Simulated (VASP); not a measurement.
# Si15PC15 (a cell with a defect) in VASP: a series of runs, part 2 of 2

VASP 6.6.1. Earlier steps stand in the parts before.

### Step 4. Single point, PBE

INCAR

```
SYSTEM = Si15PC15
PREC = Accurate ; ENCUT = 520
EDIFF = 1E-6 ; ISMEAR = -1
SIGMA = 0.01 ; LREAL = Auto
LASPH = .True. ; NELM = 120
ALGO = Normal ; ISIF = 2
LWAVE = .False. ; LCHARG = .False.
GGA = PE ; NBANDS = 84
NELECT = 126.0 ; GGA_COMPAT = .False.
```

KPOINTS

```
Automatic mesh
0
Gamma
  1 1 1
  0.25 0.25 0.25
```

POSCAR

```
Si15PC15
1.0
   -4.3797049987      4.3797049987     -4.3797049987
    4.3797049987      4.3797049987      4.3797049987
    4.3797049987     -4.3797049987     -4.3797049987
Si P C
15 1 15
Direct
    0.0083458643      0.0093812062      0.7485623261
   -0.0052015920      0.2445980923      0.4944200229
   -0.0047261042      0.4949363556      0.2445604560
    0.0082868701      0.7487703965      0.0090705592
    0.2435379986     -0.0039778021      0.4943651024
    0.2437027143      0.4948985171     -0.0041481528
    0.2455455208      0.7454476035      0.7450552266
    0.4936898458     -0.0037371730      0.2444609319
    0.4937490065      0.2446781864     -0.0043570572
    0.4893402233      0.4904643533      0.7378158392
    0.4890650563      0.7380636577      0.4897623462
    0.7478368013      0.0094210549      0.0091939209
    0.7443776045      0.2466667972      0.7450955390
    0.7369248974      0.4903076263      0.4898744039
    0.7442960145      0.7454176392      0.2462451000
    0.1064813174      0.1073837090      0.1072232610
   -0.0074312462      0.2492255967      0.7425920048
   -0.0061987802      0.4943999075      0.4941542347
   -0.0075937435      0.7428127346      0.2488691488
    0.2481171633     -0.0064019402      0.7424432291
    0.2357622641      0.2369479338      0.4989134136
    0.2358873069      0.4993350821      0.2365821371
    0.2481417964      0.7429103815     -0.0067900248
    0.4934341407     -0.0048211537      0.4942280885
    0.4979414262      0.2369469561      0.2364529778
    0.4933725695      0.4944148590     -0.0055263508
    0.4998694360      0.7478274659      0.7473855364
    0.7416500242     -0.0064455071      0.2488646232
    0.7419136827      0.2492426102     -0.0066687924
    0.7467217642      0.5009556290      0.7474270400
    0.7465668190      0.7477055460      0.5004443349
```

Run with:

```console
cat potpaw_PBE.64/Si/POTCAR potpaw_PBE.64/P/POTCAR potpaw_PBE.64/C/POTCAR > POTCAR
mpirun -np 1 vasp_std > vasp.out
```

It took 67 s on 1 thread of Intel Xeon 8481C, shared host; peak memory 0.4 GiB.

Results (log left out):

* Free energy: -214.8003 eV
* Largest force: 0.030 eV/Å

Forces in eV/Å, atoms in the order of the input:
```
Si   0.003  0.001  0.002
Si   0.000  0.017 -0.023
Si  -0.004 -0.016  0.025
Si   0.004  0.013  0.001
Si   0.020  0.009  0.001
Si  -0.005  0.007  0.013
Si   0.007 -0.003 -0.006
Si  -0.017 -0.002  0.005
Si   0.003  0.005 -0.008
Si  -0.015 -0.016  0.014
Si   0.009  0.006 -0.016
Si  -0.006  0.013  0.008
Si   0.007 -0.002 -0.017
Si  -0.003 -0.003  0.000
Si  -0.002 -0.001  0.000
P   -0.008 -0.019  0.010
C    0.005 -0.005  0.007
C    0.006  0.016  0.000
C   -0.004  0.005 -0.007
C    0.000 -0.006 -0.004
C   -0.013 -0.024  0.009
C    0.000 -0.001  0.017
C    0.008 -0.002 -0.009
C   -0.010 -0.003 -0.001
C   -0.021 -0.006  0.000
C    0.018  0.006 -0.011
C    0.006 -0.001 -0.003
C    0.004 -0.005 -0.001
C    0.005  0.002  0.007
C   -0.004  0.001 -0.004
C    0.007  0.013 -0.008
```

Levels at points of the mesh, in eV from the Fermi level:
```
           k point  band 60  band 61  band 62  band 63  band 64  band 65  band 66  band 67
(0.25, 0.25, 0.25)    -1.63    -1.63    -0.27    -0.27     0.35     2.22     2.22     2.32
```

Caveat: the k points lie up to 1.01 Å⁻¹ apart, too coarse for converged energies, forces and pressures; the cell carries a net charge on a neutralising background, which shifts energy and pressure; the cell is charged against a uniform background, so pressure and absolute levels hang on convention.

### Step 5. Single point, PBE

INCAR

```
ALGO = Normal
EDIFF = 1E-6
ENCUT = 520
GGA = PE
GGA_COMPAT = F
ISIF = 2
ISMEAR = -1
LASPH = T
LCHARG = F
LREAL = Auto
LWAVE = F
NBANDS = 84
NELECT = 124.0
NELM = 120
PREC = Accurate
SIGMA = 0.01
```

KPOINTS is that of step 4.

POSCAR

```
Si15PC15
1.0
   -4.3797050000      4.3797050000     -4.3797050000
    4.3797050000      4.3797050000      4.3797050000
    4.3797050000     -4.3797050000     -4.3797050000
Si P C
15 1 15
Direct
   -0.0163926697     -0.0173835031      0.7342489939
   -0.0062095568      0.2413489473      0.4908391289
   -0.0061820273      0.4907625691      0.2414718987
   -0.0165408497      0.7342587609     -0.0174380248
    0.2418728217     -0.0068597362      0.4905193964
    0.2419677365      0.4904809245     -0.0067922728
    0.2409523615      0.7410926815      0.7411937151
    0.4910203702     -0.0068777031      0.2413998009
    0.4910775772      0.2413017777     -0.0068076798
    0.4938178996      0.4930919922      0.7432035139
    0.4937663131      0.7431803132      0.4931958857
    0.7343033885     -0.0168832612     -0.0167804971
    0.7417049678      0.2403169425      0.7411632389
    0.7434992944      0.4929872728      0.4931318159
    0.7417020589      0.7410605158      0.2404235071
    0.2485773440      0.2484138829      0.2483787085
   -0.0080393740      0.2392492008      0.7446498217
   -0.0073964179      0.4918604339      0.4919726276
   -0.0080888608      0.7444918708      0.2393049795
    0.2401380579     -0.0086703182      0.7444275857
    0.2486211569      0.2481147861      0.4957122414
    0.2486708731      0.4957227480      0.2481730325
    0.2401307796      0.7442883051     -0.0085850529
    0.4924705052     -0.0079473850      0.4919442463
    0.4958616783      0.2478679622      0.2479323050
    0.4924862983      0.4918075619     -0.0079072910
    0.4885260604      0.7385557127      0.7386442274
    0.7450604624     -0.0085672009      0.2396305700
    0.7451147504      0.2394980562     -0.0084611263
    0.7390212564      0.4875614624      0.7384989746
    0.7390641656      0.7384611842      0.4878519023
```

Run with:

```console
cat potpaw_PBE.64/Si/POTCAR potpaw_PBE.64/P/POTCAR potpaw_PBE.64/C/POTCAR > POTCAR
mpirun -np 1 vasp_std > vasp.out
```

Run time: 67 s. Hardware: 1 thread of Intel Xeon 8481C, shared host; peak memory 0.4 GiB.

Results (log left out):

| Property | Result |
| --- | --- |
| Free energy | -234.7983 eV |
| Largest force | 0.030 eV/Å |

Forces in eV/Å, atoms in the order of the input:
```
Si  -0.007 -0.001  0.020
Si  -0.005  0.003  0.003
Si  -0.007 -0.001  0.000
Si  -0.008 -0.026 -0.012
Si   0.005  0.002  0.002
Si   0.012 -0.008  0.002
Si  -0.011  0.003 -0.006
Si  -0.004  0.007 -0.002
Si   0.000  0.000 -0.008
Si  -0.001 -0.005  0.013
Si  -0.005 -0.009 -0.003
Si  -0.011 -0.008 -0.001
Si   0.003 -0.004 -0.001
Si  -0.008 -0.003  0.009
Si   0.005 -0.004  0.000
P    0.007  0.016 -0.020
C    0.003  0.000 -0.006
C    0.007 -0.001  0.003
C    0.007  0.009  0.001
C    0.002 -0.004 -0.006
C   -0.004  0.018 -0.002
C    0.000  0.000 -0.021
C    0.009  0.012  0.013
C    0.003 -0.001 -0.002
C    0.027  0.001 -0.002
C    0.005  0.007  0.000
C   -0.013 -0.003  0.004
C   -0.003 -0.004 -0.007
C    0.000  0.011  0.007
C    0.000  0.006  0.018
C   -0.009 -0.012  0.005
```

Levels at points of the mesh, in eV from the Fermi level:
| k point | band 59 | band 60 | band 61 | band 62 | band 63 | band 64 | band 65 | band 66 |
| --- | --- | --- | --- | --- | --- | --- | --- | --- |
| (0.25, 0.25, 0.25) | -2.17 | -2.17 | -2.11 | -0.24 | 0.73 | 0.74 | 1.84 | 2.15 |

Caveat: the k points lie up to 1.01 Å⁻¹ apart, too coarse for converged energies, forces and pressures; the cell carries a net charge on a neutralising background, which shifts energy and pressure; the cell is charged against a uniform background, so pressure and absolute levels hang on convention.
